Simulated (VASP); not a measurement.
# ZnS: relaxation of the cell

ZnS, P6_3mc (no. 186), 4 atoms in the cell. PBE; PAW potentials Zn, S (PBE set).

## Input

INCAR.step1:
```
PREC = Accurate
ENCUT = 500
EDIFF = 1E-8
ISMEAR = 0
SIGMA = 0.02
LREAL = False
LASPH = True
ALGO = Normal
NELM = 120
LWAVE = False
LCHARG = False
GGA = PE
IBRION = 2
ISIF = 3
NSW = 60
EDIFFG = -0.005
KPAR = 4
```

INCAR.step2, as INCAR.step1 but for:
```
- IBRION = 2
- EDIFFG = -0.005
+ IBRION = 1
+ EDIFFG = -0.001
```

KPOINTS:
```
k-points
0
Gamma
  10 10 6
```

POSCAR.step1:
```
ZnS
1.0
    3.8110000000      0.0000000000      0.0000000000
   -1.9055000000      3.3004228138      0.0000000000
    0.0000000000      0.0000000000      6.2340000000
Zn S
2 2
Direct
    0.6666666667      0.3333333333      0.5000000000
    0.3333333333      0.6666666667      0.0000000000
    0.6666666667      0.3333333333      0.8850000000
    0.3333333333      0.6666666667      0.3850000000
```

Commands (each step's output is kept before the next begins):
```
cat potpaw_PBE.64/Zn/POTCAR potpaw_PBE.64/S/POTCAR > POTCAR
cp INCAR.step1 INCAR
cp POSCAR.step1 POSCAR
mpirun -np 4 vasp_std > vasp.out
cp CONTCAR POSCAR
cp INCAR.step2 INCAR
mpirun -np 4 vasp_std > vasp.out
```

## Result

- Volume (A^3): 80.902
- Pressure left (GPa): 0.00
- Ionic steps: 12
- SCF steps in all: 126

Ionic steps (each pass sets up its plane waves anew for its first cell):

| Pass | Step | Energy (eV) | Largest force (eV/A) | Volume (A^3/atom) | Pressure (GPa) | SCF steps |
|---|---|---|---|---|---|---|
| 1 | 1 | -13.65380 | 0.3226 | 19.6027 | 2.49 | 17 |
| 1 | 2 | -13.68522 | 0.0916 | 20.4788 | -0.82 | 15 |
| 1 | 3 | -13.68660 | 0.1296 | 20.3221 | -0.30 | 11 |
| 1 | 4 | -13.68985 | 0.0718 | 20.2578 | -0.10 | 11 |
| 1 | 5 | -13.69129 | 0.0008 | 20.1835 | 0.15 | 12 |
| 1 | 6 | -13.69277 | 0.0037 | 20.2161 | 0.02 | 10 |
| 1 | 7 | -13.69287 | 0.0049 | 20.2268 | -0.01 | 10 |
| 2 | 8 | -13.69359 | 0.0049 | 20.2268 | -0.00 | 18 |
| 2 | 9 | -13.69360 | 0.0016 | 20.2251 | 0.00 | 6 |
| 2 | 10 | -13.69360 | 0.0013 | 20.2253 | -0.00 | 5 |
| 2 | 11 | -13.69360 | 0.0005 | 20.2247 | 0.01 | 5 |
| 2 | 12 | -13.69360 | 0.0001 | 20.2254 | 0.00 | 6 |

The volume after each pass is 20.2268, 20.2254 A^3/atom.

VASP 6.6.1 took 127 s on 4 cores (Intel Xeon 6975P-C (Granite Rapids)), a shared host.
